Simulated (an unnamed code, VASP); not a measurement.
**NaH in two plane-wave programs**

Aim: how closely do two programs agree when they are given the same cell, functional and k mesh?

Calculated with the unnamed code; plane waves, with VASP 6.6.1 beside it; elastic constants at PBEsol.

## (1) Starting point

It takes space group Fm-3m (No. 225, cubic). The conventional cell has a = 4.790 Å, b = 4.790 Å, c = 4.790 Å, α = 90.00°, β = 90.00°, γ = 90.00°. Nearest to Na lie 6 H at 2.40 Å. Nearest to H lie 6 Na at 2.40 Å. Farther neighbours are not listed.

Structure file:

```
Na H
1.0
     0.00000    2.39512    2.39512
     2.39512    0.00000    2.39512
     2.39512    2.39512    0.00000
Na H
1 1
Cartesian
  0.0000 0.0000 0.0000
  2.3951 2.3951 2.3951
```

## (2) VASP: elastic constants, PBEsol

Elastic constants are differences of stresses under small strains, so they test the stress and the mesh.

Lines of VASP's logs that name or quote its potential files are left out.

File INCAR:

```
SYSTEM = NaH
PREC = Accurate
ENCUT = 700
EDIFF = 1E-08
NELM = 100
ISMEAR = 0
SIGMA = 0.03
LREAL = .FALSE.
ALGO = Normal
GGA = PS
NBANDS = 10
LORBIT = 11
LWAVE = .FALSE.
LCHARG = .FALSE.
KPAR = 4
IBRION = 6
NFREE = 2
POTIM = 0.015
ISIF = 3
NSW = 1
```

File POSCAR:

```
NaH
1.0
    0.0000000000      2.3951173239      2.3951173239
    2.3951173239      0.0000000000      2.3951173239
    2.3951173239      2.3951173239      0.0000000000
Na H
1 1
Direct
    0.0000000000      0.0000000000      0.0000000000
    0.5000000000      0.5000000000      0.5000000000
```

File KPOINTS:

```
Automatic mesh
0
Gamma
10 10 10
0 0 0
```

Potentials, in the order of the species: Na_pv and H (PBE family, release 64).

The run is started by

```console
mpirun -np 4 vasp_std
```

Numbers of over 12 decimals in the logs are rounded to 6 here.

Log:

```text
[banner, memory and clock lines left out]
running    4 mpi-ranks, on    1 nodes
 distrk:  each k-point on    1 cores,    4 groups
 distr:  one band on    1 cores,    1 groups

 POSCAR found type information on POSCAR NaH
 POSCAR found :  2 types and       2 ions
|                                                                             |
|               ----> ADVICE to this user running VASP <----                  |
|                                                                             |
|     You enforced a specific xc type in the INCAR file but a different       |
|     [... a line on the potential file left out ...]
|     I HOPE YOU KNOW WHAT YOU ARE DOING!                                     |
|                                                                             |

 LDA part: xc-table for (Slater+PW92), standard interpolation
 POSCAR, INCAR and KPOINTS ok, starting setup
 FFT: planning ... GRIDC
 FFT: planning ... GRID_SOFT
 FFT: planning ... GRID
 WAVECAR not read
 entering main loop
       N       E                     dE             d eps       ncg     rms          rms(c)
DAV:   1     0.406492686125E+02    0.40649E+02   -0.54665E+03   942   0.106E+03
DAV:   2    -0.395435668604E+01   -0.44604E+02   -0.43893E+02   968   0.223E+02
DAV:   3    -0.545555506205E+01   -0.15012E+01   -0.14986E+01  1154   0.391E+01
DAV:   4    -0.546627775637E+01   -0.10723E-01   -0.10721E-01  1078   0.316E+00
DAV:   5    -0.546636425795E+01   -0.86502E-04   -0.86500E-04  1068   0.298E-01    0.293E+00
DAV:   6    -0.516709427955E+01    0.29927E+00   -0.30777E-01  1156   0.364E+00    0.136E+00
DAV:   7    -0.508437170860E+01    0.82723E-01   -0.27885E-01  1038   0.252E+00    0.321E-01
DAV:   8    -0.508674885395E+01   -0.23771E-02   -0.68510E-03  1050   0.109E+00    0.621E-02
DAV:   9    -0.508675854444E+01   -0.96905E-05   -0.64734E-04  1136   0.340E-01    0.172E-02
DAV:  10    -0.508674791736E+01    0.10627E-04   -0.35077E-05  1042   0.462E-02    0.283E-03
DAV:  11    -0.508674872493E+01   -0.80757E-06   -0.13266E-06  1080   0.735E-03    0.222E-03
DAV:  12    -0.508674867889E+01    0.46039E-07   -0.14827E-07  1038   0.260E-03    0.175E-04
DAV:  13    -0.508674867943E+01   -0.54035E-09   -0.65464E-09   846   0.575E-04
   1 F= -.50867487E+01 E0= -.50867487E+01  d E =-.991726E-29
[... from here on, the cycles between the ionic steps are left out ...]
   2 F= -.50859564E+01 E0= -.50859564E+01  d E =-.381877E-12
   3 F= -.50856762E+01 E0= -.50856762E+01  d E =-.761411E-29
   7 F= -.50856762E+01 E0= -.50856762E+01  d E =-.762396E-29
   8 F= -.50863149E+01 E0= -.50863149E+01  d E =-.363869E-28
   9 F= -.50863148E+01 E0= -.50863148E+01  d E =-.362662E-28
  10 F= -.50863152E+01 E0= -.50863152E+01  d E =-.364955E-28
  11 F= -.50863150E+01 E0= -.50863150E+01  d E =-.362260E-28
  12 F= -.50863154E+01 E0= -.50863154E+01  d E =-.371524E-28
  13 F= -.50863150E+01 E0= -.50863150E+01  d E =-.362833E-28
  14 F= -.50866374E+01 E0= -.50866374E+01  d E =-.739717E-29
  15 F= -.50866374E+01 E0= -.50866374E+01  d E =-.721748E-29
  16 F= -.50866389E+01 E0= -.50866389E+01  d E =-.736635E-29
 Finite differences progress:
  Degree of freedom:   8/  8
  Displacement:        1/  2
  Total:              15/ 16
 bond charge predicted
       N       E                     dE             d eps       ncg     rms          rms(c)
DAV:   1    -0.508692507987E+01   -0.28616E-03   -0.22481E-01  2080   0.184E+00    0.114E-01
DAV:   2    -0.508676923240E+01    0.15585E-03   -0.12218E-03  2258   0.231E-01    0.668E-02
DAV:   3    -0.508663784325E+01    0.13139E-03   -0.18761E-04  2182   0.564E-02    0.375E-03
DAV:   4    -0.508663857478E+01   -0.73153E-06   -0.21653E-06  2296   0.106E-02    0.243E-03
DAV:   5    -0.508663892457E+01   -0.34979E-06   -0.40339E-07  2250   0.373E-03    0.379E-04
DAV:   6    -0.508663891886E+01    0.57090E-08   -0.13224E-08  2250   0.776E-04
  17 F= -.50866389E+01 E0= -.50866389E+01  d E =-.740407E-29
 Finite differences progress:
  Degree of freedom:   8/  8
  Displacement:        2/  2
  Total:              16/ 16
```

Hardware: 4 MPI ranks of Intel Xeon 6975P-C (Granite Rapids), shared host.

From OUTCAR (step 2):

```text
ion  position               nearest neighbor table
   1  0.000  0.000  0.000-
   2  0.500  0.500  0.500-

  LATTYP: Found a face centered cubic cell.
 ALAT       =     4.7902346478

 Subroutine GETGRP returns: Found 48 space group operations
 (whereof 48 operations were pure point group operations)

The static configuration has the point symmetry O_h .

 Found     47 irreducible k-points:

   k-points           NKPTS =     47   k-points in BZ     NKDIM =     47   number of bands    NBANDS=     10

   dimension x,y,z NGX =    30 NGY =   30 NGZ =   30
   dimension x,y,z NGXF=    60 NGYF=   60 NGZF=   60

   ENCUT  =  700.0 eV  51.45 Ry    7.17 a.u.   7.31  7.31  7.31*2*pi/ulx,y,z

   NELECT =       8.0000    total number of electrons

 k-points in reciprocal lattice and weights: Automatic mesh
   0.00000000  0.00000000  0.00000000       0.001
   0.10000000  0.00000000  0.00000000       0.008
   0.20000000  0.00000000  0.00000000       0.008
   0.30000000  0.00000000  0.00000000       0.008
   0.40000000  0.00000000  0.00000000       0.008
   0.50000000  0.00000000  0.00000000       0.004
   0.10000000  0.10000000  0.00000000       0.006
   0.20000000  0.10000000  0.00000000       0.024
   0.30000000  0.10000000  0.00000000       0.024
[...]
-0.30000000  0.40000000  0.20000000       0.024
  -0.30000000  0.50000000  0.20000000       0.012

 average (electrostatic) potential at core
       1 -48.6719       2 -33.6669

 E-fermi :  -0.7984

 k-point     1 :       0.0000    0.0000    0.0000
  band No.  band energies     occupation
      1     -22.9640      2.00000
      2     -22.9640      2.00000
      3     -22.9640      2.00000
      4      -4.8091      2.00000
      5       9.6374      0.00000
      6      14.5829      0.00000
      7      14.5829      0.00000
      8      14.5839      0.00000
      9      15.5972      0.00000
    ...

 k-point     2 :       0.1000    0.0000    0.0000
  band No.  band energies     occupation
      1     -22.9743      2.00000
      2     -22.9653      2.00000
      3     -22.9652      2.00000
      4      -4.6307      2.00000
      5       9.0323      0.00000
      6      12.4428      0.00000
      7      13.9978      0.00000
      8      13.9985      0.00000
      9      16.3096      0.00000
    ...

 k-point     3 :       0.2000    0.0000    0.0000
  band No.  band energies     occupation
      1     -23.0010      2.00000
      2     -22.9684      2.00000
      3     -22.9684      2.00000
      4      -4.1119      2.00000
      5       7.2917      0.00000
      6      10.9468      0.00000
      7      13.2969      0.00000
      8      13.2975      0.00000
      9      16.7546      0.00000
    ...

  Total        0.0076746      0.0062642      0.0062642      0.0000000      0.0000000      0.0000000
  in kB        0.4474608      0.3652288      0.3652288      0.0000000      0.0000000      0.0000000
  external PRESSURE =       0.3926395 kB  Pullay stress =       0.0000000 kB

  energy-cutoff  :      700.00
  volume of cell :       27.48
      direct lattice vectors                 reciprocal lattice vectors
     0.000000000  2.395117324  2.395117324    -0.208758041  0.208758041  0.208758041
     2.395117324  0.000000000  2.395117324     0.208758041 -0.208758041  0.208758041
     2.395117324  2.395117324  0.000000000     0.208758041  0.208758041 -0.208758041

 POSITION                                       TOTAL-FORCE (eV/Angst)
 -----------------------------------------------------------------------------------
      0.00000      0.00000      0.00000        -0.014629      0.000000      0.000000
      2.38012      2.39512      2.39512         0.014629      0.000000      0.000000
 -----------------------------------------------------------------------------------
    total drift:                                0.000048      0.000000      0.000000

  FREE ENERGIE OF THE ION-ELECTRON SYSTEM (eV)
  ---------------------------------------------------
  free  energy   TOTEN  =        -5.0866389189 eV

  energy  without entropy=       -5.0866389189  energy(sigma->0) =       -5.08663892

  SYMMETRIZED ELASTIC MODULI (kBar)
 Direction    XX          YY          ZZ          XY          YZ          ZX
 --------------------------------------------------------------------------------
 XX         482.7892    123.6890    123.6890      0.0000     -0.0000      0.0000
 YY         123.6890    482.7892    123.6890     -0.0000      0.0000      0.0000
 ZZ         123.6890    123.6890    482.7892     -0.0000     -0.0000     -0.0000
 XY           0.0000     -0.0000     -0.0000    225.7157     -0.0000      0.0000
 YZ          -0.0000      0.0000     -0.0000     -0.0000    225.7157      0.0000
 ZX           0.0000      0.0000     -0.0000      0.0000      0.0000    225.7157
 --------------------------------------------------------------------------------

 Eigenvectors and eigenvalues of the dynamical matrix
 ----------------------------------------------------

   1 f  =   15.770681 THz    99.090111 2PiTHz  526.053293 cm-1    65.222266 meV
             X         Y         Z           dx          dy          dz
      0.000000  0.000000  0.000000     0.000000    0.204858    0.000000
      2.395117  2.395117  2.395117     0.000000   -0.978792    0.000000

   2 f  =   15.770681 THz    99.090111 2PiTHz  526.053293 cm-1    65.222266 meV
             X         Y         Z           dx          dy          dz
      0.000000  0.000000  0.000000    -0.204858    0.000000    0.000000
      2.395117  2.395117  2.395117     0.978792    0.000000    0.000000

   3 f  =   15.770681 THz    99.090111 2PiTHz  526.053293 cm-1    65.222266 meV
             X         Y         Z           dx          dy          dz
      0.000000  0.000000  0.000000     0.000000    0.000000   -0.204858
      2.395117  2.395117  2.395117     0.000000    0.000000    0.978792

   4 f/i=    0.011137 THz     0.069978 2PiTHz    0.371500 cm-1     0.046060 meV
             X         Y         Z           dx          dy          dz
      0.000000  0.000000  0.000000     0.000000   -0.978792    0.000000
      2.395117  2.395117  2.395117     0.000000   -0.204858    0.000000

   5 f/i=    0.011137 THz     0.069978 2PiTHz    0.371500 cm-1     0.046060 meV
             X         Y         Z           dx          dy          dz
      0.000000  0.000000  0.000000     0.978792    0.000000    0.000000
      2.395117  2.395117  2.395117     0.204858    0.000000    0.000000

   6 f/i=    0.011137 THz     0.069978 2PiTHz    0.371500 cm-1     0.046060 meV
             X         Y         Z           dx          dy          dz
      0.000000  0.000000  0.000000     0.000000    0.000000    0.978792
      2.395117  2.395117  2.395117     0.000000    0.000000    0.204858

 ELASTIC MODULI CONTR FROM IONIC RELAXATION (kBar)
 Direction    XX          YY          ZZ          XY          YZ          ZX
 --------------------------------------------------------------------------------
 XX           0.0000      0.0000      0.0000      0.0000      0.0000      0.0000
 YY           0.0000      0.0000      0.0000      0.0000      0.0000      0.0000
 ZZ           0.0000      0.0000      0.0000      0.0000      0.0000      0.0000
 XY           0.0000      0.0000      0.0000      0.0000      0.0000      0.0000
 YZ           0.0000      0.0000      0.0000      0.0000      0.0000      0.0000
 ZX           0.0000      0.0000      0.0000      0.0000      0.0000      0.0000
 --------------------------------------------------------------------------------

 TOTAL ELASTIC MODULI (kBar)
 Direction    XX          YY          ZZ          XY          YZ          ZX
 --------------------------------------------------------------------------------
 XX         482.7892    123.6890    123.6890      0.0000     -0.0000      0.0000
 YY         123.6890    482.7892    123.6890     -0.0000      0.0000      0.0000
 ZZ         123.6890    123.6890    482.7892     -0.0000     -0.0000     -0.0000
 XY           0.0000     -0.0000     -0.0000    225.7157     -0.0000      0.0000
 YZ          -0.0000      0.0000     -0.0000     -0.0000    225.7157      0.0000
 ZX           0.0000      0.0000     -0.0000      0.0000      0.0000    225.7157
 --------------------------------------------------------------------------------

 total charge
# of ion       s       p       d       tot
------------------------------------------
    1        0.064   5.992   0.000   6.056
    2        0.503   0.001   0.000   0.504
--------------------------------------------------
tot          0.567   5.993   0.000   6.559

[... 3 further parts left out ...]
```

[end of part 1 of 2]

[Lines on the potential files, build, host, timing and source positions are cut from VASP's logs without a mark.]

[Logs are printed without paths, hosts, clocks, repeated set-up lines and the standing remarks that a program may print on its own settings, such as how far it seeks lower states.]

[Hosts, paths, dates, database ids (printed as entryN), source tags and the programs' standing remarks are cut or masked in the printed files.]
